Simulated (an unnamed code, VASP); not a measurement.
**Cross-check of BH5CN2 between VASP and the unnamed code**

One calculation is typed for both programs; each brings its own data sets. How far apart do they land? The cell is taken from a series of runs on this material, whose earlier steps may have relaxed, scaled, displaced or heated it; both programs get it as it stands.

Program: the unnamed code. Level of theory: plane waves, with VASP 6.6.1 beside it; PBE and PBEsol. Results are calculated unless marked as measured.

## (1) The starting structure

Symmetry: Pna2_1, No. 33, orthorhombic system. The conventional cell has a = 7.980 Å, b = 6.543 Å, c = 7.061 Å, α = 90.00°, β = 90.00°, γ = 90.00°. Nearest to N lie 1 C at 1.17 Å. Nearest to N lie 3 H at 1.03 Å and 1 B at 1.59 Å. C has 1 N at 1.17 Å and 1 B at 1.57 Å nearest. Nearest to B lie 2 H at 1.21 to 1.22 Å and 1 C at 1.57 Å and 1 N at 1.59 Å. H has 1 B at 1.21 Å nearest. Nearest to H lie 1 B at 1.22 Å. Farther neighbours and most contacts between anions are not listed.

## (2) VASP: single point, PBE

With cell and atoms fixed, the geometry can't cause a difference; cores, projectors, grids and the points listed under the comparison can.

Lines of VASP's logs that name or quote its potential files are left out.

INCAR reads:

```
SYSTEM = BH5CN2
PREC = Accurate
ENCUT = 600
EDIFF = 1E-06
NELM = 120
ISMEAR = -1
SIGMA = 0.02
LREAL = Auto
ALGO = Normal
GGA = PE
NBANDS = 72
LORBIT = 11
LWAVE = .FALSE.
LCHARG = .FALSE.
ISIF = 2
LASPH = .TRUE.
GGA_COMPAT = .FALSE.
EFERMI = MIDGAP
KPAR = 4
```

POSCAR reads:

```
BH5CN2
1.0
    7.9797040000      0.0000000000      0.0000000000
    0.0000000000      6.5429050000      0.0000000000
    0.0000000000      0.0000000000      7.0607960000
N C B H
8 4 4 20
Direct
    0.9605790000      0.6491860000      0.6208120000
    0.0394210000      0.3508140000      0.1208120000
    0.5394210000      0.1491860000      0.1208120000
    0.4605790000      0.8508140000      0.6208120000
    0.3377670000      0.4563780000      0.8253840000
    0.6622330000      0.5436220000      0.3253840000
    0.1622330000      0.9563780000      0.3253840000
    0.8377670000      0.0436220000      0.8253840000
    0.0716310000      0.5339230000      0.6371700000
    0.9283690000      0.4660770000      0.1371700000
    0.4283690000      0.0339230000      0.1371700000
    0.5716310000      0.9660770000      0.6371700000
    0.2214930000      0.3787340000      0.6566500000
    0.7785070000      0.6212660000      0.1566500000
    0.2785070000      0.8787340000      0.1566500000
    0.7214930000      0.1212660000      0.6566500000
    0.3021240000      0.3819240000      0.5110960000
    0.6978760000      0.6180760000      0.0110960000
    0.1978760000      0.8819240000      0.0110960000
    0.8021240000      0.1180760000      0.5110960000
    0.1670010000      0.2084920000      0.6875510000
    0.8329990000      0.7915080000      0.1875510000
    0.3329990000      0.7084920000      0.1875510000
    0.6670010000      0.2915080000      0.6875510000
    0.2752600000      0.4592200000      0.9528140000
    0.7247400000      0.5407800000      0.4528140000
    0.2247400000      0.9592200000      0.4528140000
    0.7752600000      0.0407800000      0.9528140000
    0.4415300000      0.3652320000      0.8432110000
    0.5584700000      0.6347680000      0.3432110000
    0.0584700000      0.8652320000      0.3432110000
    0.9415300000      0.1347680000      0.8432110000
    0.3774560000      0.6025930000      0.7933110000
    0.6225440000      0.3974070000      0.2933110000
    0.1225440000      0.1025930000      0.2933110000
    0.8774560000      0.8974070000      0.7933110000
```

KPOINTS reads:

```
Automatic mesh
0
Gamma
4 4 4
0 0 0
```

Potentials, in the order of the species: N, C, B and H (PBE family, release 64).

The run is started by

```console
$ mpirun -np 4 vasp_std
```

Numbers of over 12 decimals in the logs are rounded to 6 here.

Log:

```text
[banner, memory and clock lines left out]
running    4 mpi-ranks, on    1 nodes
[...]
LDA part: xc-table for (Slater+PW92), standard interpolation
 POSCAR, INCAR and KPOINTS ok, starting setup
[...]
entering main loop
       N       E                     dE             d eps       ncg     rms          rms(c)
DAV:   1     0.420274730108E+03    0.42027E+03   -0.42338E+04  3888   0.118E+03
DAV:   2    -0.173328435512E+03   -0.59360E+03   -0.57213E+03  5016   0.253E+02
DAV:   3    -0.224126130327E+03   -0.50798E+02   -0.50408E+02  4864   0.749E+01
DAV:   4    -0.225058720835E+03   -0.93259E+00   -0.93075E+00  5096   0.117E+01
[...]
DAV:  14    -0.205817130140E+03   -0.17411E-04   -0.81097E-05  4896   0.356E-02    0.950E-03
DAV:  15    -0.205817134737E+03   -0.45972E-05   -0.13878E-05  4416   0.161E-02    0.478E-03
DAV:  16    -0.205817134857E+03   -0.12060E-06   -0.10154E-06  3576   0.535E-03
   1 F= -.20581713E+03 E0= -.20581713E+03  d E =0.000000E+00
```

Hardware: 4 MPI ranks of Intel Xeon Platinum 8259CL at 2.50GHz (Skylake/Cascade Lake), shared host.

OUTCAR, selected parts (step 2):

```text
  Total        0.2184393     -0.5188717      0.1640973      0.0000000      0.0000000      0.0000000
  in kB        0.9493586     -2.2550672      0.7131827      0.0000000      0.0000000      0.0000000
  external PRESSURE =      -0.1975086 kB  Pullay stress =       0.0000000 kB

 POSITION                                       TOTAL-FORCE (eV/Angst)
 -----------------------------------------------------------------------------------
      7.66514      4.24756      4.38343        -0.100935      0.084045      0.009605
      0.31457      2.29534      0.85303         0.100935     -0.084045      0.009605
      4.30442      0.97611      0.85303         0.100935      0.084045      0.009605
      3.67528      5.56680      4.38343        -0.100935     -0.084045      0.009605
      2.69528      2.98604      5.82787        -0.091641     -0.038650     -0.049100
      5.28442      3.55687      2.29747         0.091641      0.038650     -0.049100
      1.29457      6.25749      2.29747         0.091641     -0.038650     -0.049100
      6.68513      0.28541      5.82787        -0.091641      0.038650     -0.049100
      0.57159      3.49341      4.49893         0.022369     -0.048791     -0.005403
      7.40811      3.04950      0.96853        -0.022369      0.048791     -0.005403
      3.41826      0.22195      0.96853        -0.022369     -0.048791     -0.005403
      4.56145      6.32095      4.49893         0.022369      0.048791     -0.005403
      1.76745      2.47802      4.63647        -0.059262      0.059947     -0.073326
      6.21226      4.06488      1.10607         0.059262     -0.059947     -0.073326
[...]
-----------------------------------------------------------------------------------
    total drift:                               -0.000000      0.000000     -0.008151

  FREE ENERGIE OF THE ION-ELECTRON SYSTEM (eV)
  ---------------------------------------------------
  free  energy   TOTEN  =      -205.8171348573 eV

  energy  without entropy=     -205.8171348573  energy(sigma->0) =     -205.81713486

[... 3 further parts left out ...]
[key lines of the parts left out:]
E-fermi :  -0.1759
```

The run ends at a pressure of -0.02 GPa, with forces up to 0.14 eV/Å.

## (3) the unnamed code: single point, PBE

The unnamed code runs on its default PAW (the set named soft_2) files.

The same cell, functional, mesh and smearing now go to the unnamed code, which takes its cutoff from its data sets.

input.yaml reads:

```yaml
crystal:
  lattice:
    - [7.979704, 0.0, 0.0]
    - [0.0, 6.542905, 0.0]
    - [0.0, 0.0, 7.060796]
  atoms:
    - { symbol: "N", position: [0.960579, 0.649186, 0.620812] }
    - { symbol: "N", position: [0.039421, 0.350814, 0.120812] }
    - { symbol: "N", position: [0.539421, 0.149186, 0.120812] }
    - { symbol: "N", position: [0.460579, 0.850814, 0.620812] }
    - { symbol: "N", position: [0.337767, 0.456378, 0.825384] }
    - { symbol: "N", position: [0.662233, 0.543622, 0.325384] }
    - { symbol: "N", position: [0.162233, 0.956378, 0.325384] }
    - { symbol: "N", position: [0.837767, 0.043622, 0.825384] }
    - { symbol: C, position: [0.071631, 0.533923, 0.63717] }
    - { symbol: C, position: [0.928369, 0.466077, 0.13717] }
    - { symbol: C, position: [0.428369, 0.033923, 0.13717] }
    - { symbol: C, position: [0.571631, 0.966077, 0.63717] }
    - { symbol: B, position: [0.221493, 0.378734, 0.65665] }
    - { symbol: B, position: [0.778507, 0.621266, 0.15665] }
    - { symbol: B, position: [0.278507, 0.878734, 0.15665] }
    - { symbol: B, position: [0.721493, 0.121266, 0.65665] }
    - { symbol: H, position: [0.302124, 0.381924, 0.511096] }
    - { symbol: H, position: [0.697876, 0.618076, 0.011096] }
    - { symbol: H, position: [0.197876, 0.881924, 0.011096] }
    - { symbol: H, position: [0.802124, 0.118076, 0.511096] }
    - { symbol: H, position: [0.167001, 0.208492, 0.687551] }
    - { symbol: H, position: [0.832999, 0.791508, 0.187551] }
    - { symbol: H, position: [0.332999, 0.708492, 0.187551] }
    - { symbol: H, position: [0.667001, 0.291508, 0.687551] }
    - { symbol: H, position: [0.27526, 0.45922, 0.952814] }
    - { symbol: H, position: [0.72474, 0.54078, 0.452814] }
    - { symbol: H, position: [0.22474, 0.95922, 0.452814] }
    - { symbol: H, position: [0.77526, 0.04078, 0.952814] }
    - { symbol: H, position: [0.44153, 0.365232, 0.843211] }
    - { symbol: H, position: [0.55847, 0.634768, 0.343211] }
    - { symbol: H, position: [0.05847, 0.865232, 0.343211] }
    - { symbol: H, position: [0.94153, 0.134768, 0.843211] }
    - { symbol: H, position: [0.377456, 0.602593, 0.793311] }
    - { symbol: H, position: [0.622544, 0.397407, 0.293311] }
    - { symbol: H, position: [0.122544, 0.102593, 0.293311] }
    - { symbol: H, position: [0.877456, 0.897407, 0.793311] }
kpoints:
  mp_grid: { grid: [4, 4, 4] }
  band_path:
    path:
      - [0.0, 0.0, 0.0]
      - [0.5, 0.0, 0.0]
      - [0.5, 0.5, 0.0]
      - [0.0, 0.5, 0.0]
      - [0.0, 0.0, 0.0]
      - [0.0, 0.0, 0.5]
      - [0.5, 0.0, 0.5]
      - [0.5, 0.5, 0.5]
      - [0.0, 0.5, 0.5]
      - [0.0, 0.0, 0.5]
    npoints: 6
scf:
  occupations: { method: fermi_dirac, width: 0.02 }
  n_extra_bands: 40
hamiltonian:
  xc: pbe
  pseudopotentials: { kind: paw }
output:
  forces: true
  stress: true
  dos:
    projected:
      site_lists:
        "N": [0, 1, 2, 3, 4, 5, 6, 7]
        C: [8, 9, 10, 11]
        B: [12, 13, 14, 15]
        H: [16, 17, 18, 19, 20, 21, 22, 23, 24, 25, 26, 27, 28, 29, 30, 31, 32, 33, 34, 35]
    de: 0.05
    e_range: [-36, 12]
    nscf_kmesh: { grid: [6, 6, 6] }
  fatbands: true
  write_density: true
  write_potential: true
  elf: true
  volumetric_format: npy
```

The run is started by

```console
$ dft run input.yaml --threads 4 --pin off --max-ram 12288MiB --backend cpu --events-out ev --progress --plain --runs-dir out
```

Log:

```text
scf.n_extra_bands = 40 over 44 filled bands (N_el = 88.0): the run solves 84 bands
Engine: dft, aarch64-unknown-linux-gnu
Pseudopotentials: kind: paw
Pseudopotential: N, paw, valence charge 5, recommended cutoff 420 eV (normal), N.paw
Pseudopotential: C, paw, valence charge 4, recommended cutoff 420 eV (normal), C.paw
Pseudopotential: B, paw, valence charge 3, recommended cutoff 420 eV (normal), B.paw
Pseudopotential: H, paw, valence charge 1, recommended cutoff 420 eV (normal), H.paw
Functional definition: PBE
  parameter kappa = 0.804
  parameter beta = 0.066725
  exchange = pbe_x(kappa = kappa, mu = beta*pi^2/3)
  correlation = pbe_c(beta = beta)
Crystal: 36 atoms, lattice volume = 368.647 Å³
Basis set: ecut = 420 eV, 7193 PW (Γ), exchange–correlation on 108×90×96 points (8 copies of the dense FFT grid, shifted against one another)
Bands: 84, of which v1, the nominal top of the filled ones, is band 44 counted from 1 (43 counted from 0)
Symmetry: 4 space group operations
Space group: Pna21 (ITA 33), of the structure as read, at distance tolerance 7.2e-5 Å
k-points: 27 of 64 (time reversal used)
Non-local potential: N, projectors of the file, l = 0: 2, l = 1: 2, l = 2: 1
Non-local potential: C, projectors of the file, l = 0: 2, l = 1: 2, l = 2: 1
Non-local potential: B, projectors of the file, l = 0: 2, l = 1: 2, l = 2: 1
Non-local potential: H, projectors of the file, l = 0: 2, l = 1: 1
PAW form: soft (Blöchl's): semilocal exchange-correlation on the pseudo side does not see the compensation charge
PAW one-centre angular grid: N, 110 points (default); XC on 64 Gauss nodes
PAW one-centre angular grid: C, 110 points (default); XC on 64 Gauss nodes
PAW one-centre angular grid: B, 110 points (default); XC on 64 Gauss nodes
PAW one-centre angular grid: H, 110 points (default); XC on 64 Gauss nodes
Initial density: superposition of atomic densities (neutral atoms: chi_scale 0, normalization atom), corrected by the library's trained network
Initial wavefunctions: pseudopotential atomic-orbital guess
Functional: x = pbe(κ = 0.804, μ = 0.219515), c = pbe(β = 0.066725)
SCF iter   1: F=—  HF=-5024.292832 eV  |F-HF|=—  |Δ(HF+E_count)|=         —  Δρ=5.29e-3  dr2=1.21e-1  ethr=1.77e-3  ⟨swp⟩=6.1  Hψ=10674  notcnv=0  defer=258
preconditioner: auto → Resta (q_TF=auto, 2.149 Å⁻¹)  ε∞=2.4  [insulator: Δε(μ)=5.439 eV  Ē_g=15.506 eV  σ=0.020 eV  W_gap=1.00  n_scr=64 (ndim 8)  ℏωp=18.1 eV  f_vac=0.109  D(μ)=0.00/eV (n_scr^D=0)  ε∞_Penn≈2.4]
SCF iter   2: F=—  HF=-5024.289428 eV  |F-HF|=—  |Δ(HF+E_count)|=   3.40e-3  Δρ=3.13e-3  dr2=3.50e-2  ethr=1.38e-4  ⟨swp⟩=2.0  Hψ=3920  notcnv=0  defer=859
SCF iter   3: F=—  HF=-5024.284660 eV  |F-HF|=—  |Δ(HF+E_count)|=   4.77e-3  Δρ=1.05e-3  dr2=3.43e-3  ethr=3.97e-5  ⟨swp⟩=2.0  Hψ=2710  notcnv=0  defer=859
SCF iter   4: F=—  HF=-5024.286321 eV  |F-HF|=—  |Δ(HF+E_count)|=   1.66e-3  Δρ=2.14e-4  dr2=1.33e-4  ethr=3.90e-6  ⟨swp⟩=2.7  Hψ=2577  notcnv=0  defer=859
SCF iter   5: F=—  HF=-5024.286472 eV  |F-HF|=—  |Δ(HF+E_count)|=   1.51e-4  Δρ=7.21e-5  dr2=1.90e-5  ethr=1.51e-7  ⟨swp⟩=2.0  Hψ=2589  notcnv=0  defer=859
SCF iter   6: F=—  HF=-5024.286609 eV  |F-HF|=—  |Δ(HF+E_count)|=   1.37e-4  Δρ=1.77e-5  dr2=1.12e-6  ethr=2.16e-8  ⟨swp⟩=2.0  Hψ=2508  notcnv=0  defer=859
SCF iter   7: F=-5024.286610 eV  HF=-5024.286610 eV  |F-HF|=1.53e-7  |Δ(HF+E_count)|=   1.21e-6  Δρ=6.23e-6  dr2=9.68e-8  ethr=1.14e-10  ⟨swp⟩=16.1  Hψ=18609  notcnv=0
SCF 1 converged in 7 iterations: F = -5024.286610 eV  dr2 = 9.68e-8
  greatest PAW one-centre occupation: 0.835 electrons in one spin orbital (limit 2), on the N atom at site 3 (counted from 0), in its partial waves of l = 0
NSCF: frozen V_eff on 55 k-points
NSCF: frozen V_eff on 64 k-points
SCF converged after 7 iterations
Free energy (F): -5024.286610 eV
Harris-Foulkes:  -5024.286610 eV  (|F-HF|=1.53e-7)
Internal energy: -5024.286610 eV  (E = F + TS)
E sigma→0 (E₀):  -5024.286610 eV
Fermi energy:    0.912718 eV
--- Per-component energies (eV) ---
  E_band       = -663.000962
  E_kinetic    = 1859.256202
  E_local      = -4666.920308  (includes V_loc(G=0)·N_el)
  E_nonlocal   = 564.933679
  E_hartree    = 1499.358417
  E_xc         = -965.864654
  E_vxc        = -1211.042207  (∫ρ·V_xc dr)
  E_paw        = -1744.103140  (= ΣΔE_a)
  E_vpaw       = -207.913744  (= ΣTr[D̂ρ^β])
  E_aug_tail   = -0.024555  (compensation charges beyond the density's cutoff)
  E_ewald      = -1570.922251
  E_smearing   = -0.000000  (= −TS)
  E_closure    = -0.000000  (closes the sum)
  Σ components = -5024.286610   (vs F -5024.286610, Δ=0.00e0)
--- Forces (eV/Å), atoms counted from 1 ---
  atom   1  N      0.17897136    -0.15387971     0.04470835
  atom   2  N     -0.17897136     0.15387971     0.04470835
  atom   3  N     -0.17897136    -0.15387971     0.04470835
  atom   4  N      0.17897136     0.15387971     0.04470835
  atom   5  N     -0.10345097    -0.04527650    -0.06548060
  atom   6  N      0.10345097     0.04527650    -0.06548060
  atom   7  N      0.10345097    -0.04527650    -0.06548060
  atom   8  N     -0.10345097     0.04527650    -0.06548060
  atom   9  C     -0.26623217     0.19755174    -0.04177847
  atom  10  C      0.26623217    -0.19755174    -0.04177847
  atom  11  C      0.26623217     0.19755174    -0.04177847
  atom  12  C     -0.26623217    -0.19755174    -0.04177847
  atom  13  B     -0.05255075     0.04999849    -0.07445496
  atom  14  B      0.05255075    -0.04999849    -0.07445496
  atom  15  B      0.05255075     0.04999849    -0.07445496
  atom  16  B     -0.05255075    -0.04999849    -0.07445496
  atom  17  H      0.00929019    -0.03517254    -0.01782942
  atom  18  H     -0.00929019     0.03517254    -0.01782942
  atom  19  H     -0.00929019    -0.03517254    -0.01782942
  atom  20  H      0.00929019     0.03517254    -0.01782942
  atom  21  H      0.05752788     0.02230237     0.10825379
  atom  22  H     -0.05752788    -0.02230237     0.10825379
  atom  23  H     -0.05752788     0.02230237     0.10825379
  atom  24  H      0.05752788    -0.02230237     0.10825379
[...]
atom  29  H     -0.02514592     0.04364449    -0.00883789
  atom  30  H      0.02514592    -0.04364449    -0.00883789
  atom  31  H      0.02514592     0.04364449    -0.00883789
  atom  32  H     -0.02514592    -0.04364449    -0.00883789
  atom  33  H      0.12844367    -0.00432737     0.05814144
  atom  34  H     -0.12844367     0.00432737     0.05814144
  atom  35  H     -0.12844367    -0.00432737     0.05814144
  atom  36  H      0.12844367     0.00432737     0.05814144
  max |Σ_I F_I| component: 2.43e-4 eV/Å
--- Stress (GPa, compression-positive) ---
       -0.131389       0.000000       0.000000
        0.000000      -0.350345       0.000000
        0.000000       0.000000       0.235791
  P = ⅓ Tr σ = -0.0820 GPa (-0.820 kbar)
--- Band table (eV; the first three rows and the last of 27) ---
  k-point 0: bands = [... 40 lower, -2.4359, -1.9665, -1.9567, -1.8576, 3.6281, 3.9109, 4.2446, 4.4712, ... 36 higher]
  k-point 1: bands = [... 40 lower, -2.3961, -2.0511, -1.9356, -1.8663, 3.7686, 4.0098, 4.2448, 4.3643, ... 36 higher]
  k-point 2: bands = [... 40 lower, -2.2419, -2.2419, -1.8946, -1.8946, 4.0878, 4.0878, 4.1980, 4.1980, ... 36 higher]
  k-point 26: bands = [... 40 lower, -2.1092, -2.1092, -1.9867, -1.9867, 4.0704, 4.0704, 4.1288, 4.1288, ... 36 higher]
```

The job ended after 2.7 min (4 threads of Arm Neoverse V1, shared host; peak memory 1.9 GiB).

## (4) Comparison

Known differences besides the potentials themselves: the cutoff is 420 eV in the unnamed code and 600 eV in VASP (PREC = Accurate, projectors in real space). Total energies have different zeros and are not compared.

The two programs side by side:

```tsv
quantity	unnamed code	VASP	difference
pressure (GPa)	-0.08	-0.02	-0.06
gap on the k mesh (eV)	5.466	5.474	-0.008
```

Forces on 7 of the 36 atoms, those with the largest forces and the largest differences (eV/Å; atoms numbered as in POSCAR):

```tsv
atom	unnamed code x, y, z	VASP x, y, z
N1	0.179, -0.154, 0.045	-0.101, 0.084, 0.010
N2	-0.179, 0.154, 0.045	0.101, -0.084, 0.010
N3	-0.179, -0.154, 0.045	0.101, 0.084, 0.010
C9	-0.266, 0.198, -0.042	0.022, -0.049, -0.005
C10	0.266, -0.198, -0.042	-0.022, 0.049, -0.005
C11	0.266, 0.198, -0.042	-0.022, -0.049, -0.005
C12	-0.266, -0.198, -0.042	0.022, 0.049, -0.005
```

The forces differ by 102 meV/Å r.m.s., which is 183.0 % of the r.m.s. force of 0.056 eV/Å (both taken over all components). A gap on the mesh is an upper bound, since the band edges may lie between its points.

[end of part 1 of 2]

[Lines on the potential files, build, host, timing and source positions are cut from VASP's logs without a mark.]

[Logs are printed without paths, hosts, clocks, repeated set-up lines and the standing remarks that a program may print on its own settings, such as how far it seeks lower states.]

[Hosts, paths, dates, database ids (printed as entryN), source tags and the programs' standing remarks are cut or masked in the printed files.]

[VASP runs that did not converge can be left out without a line of their own.]
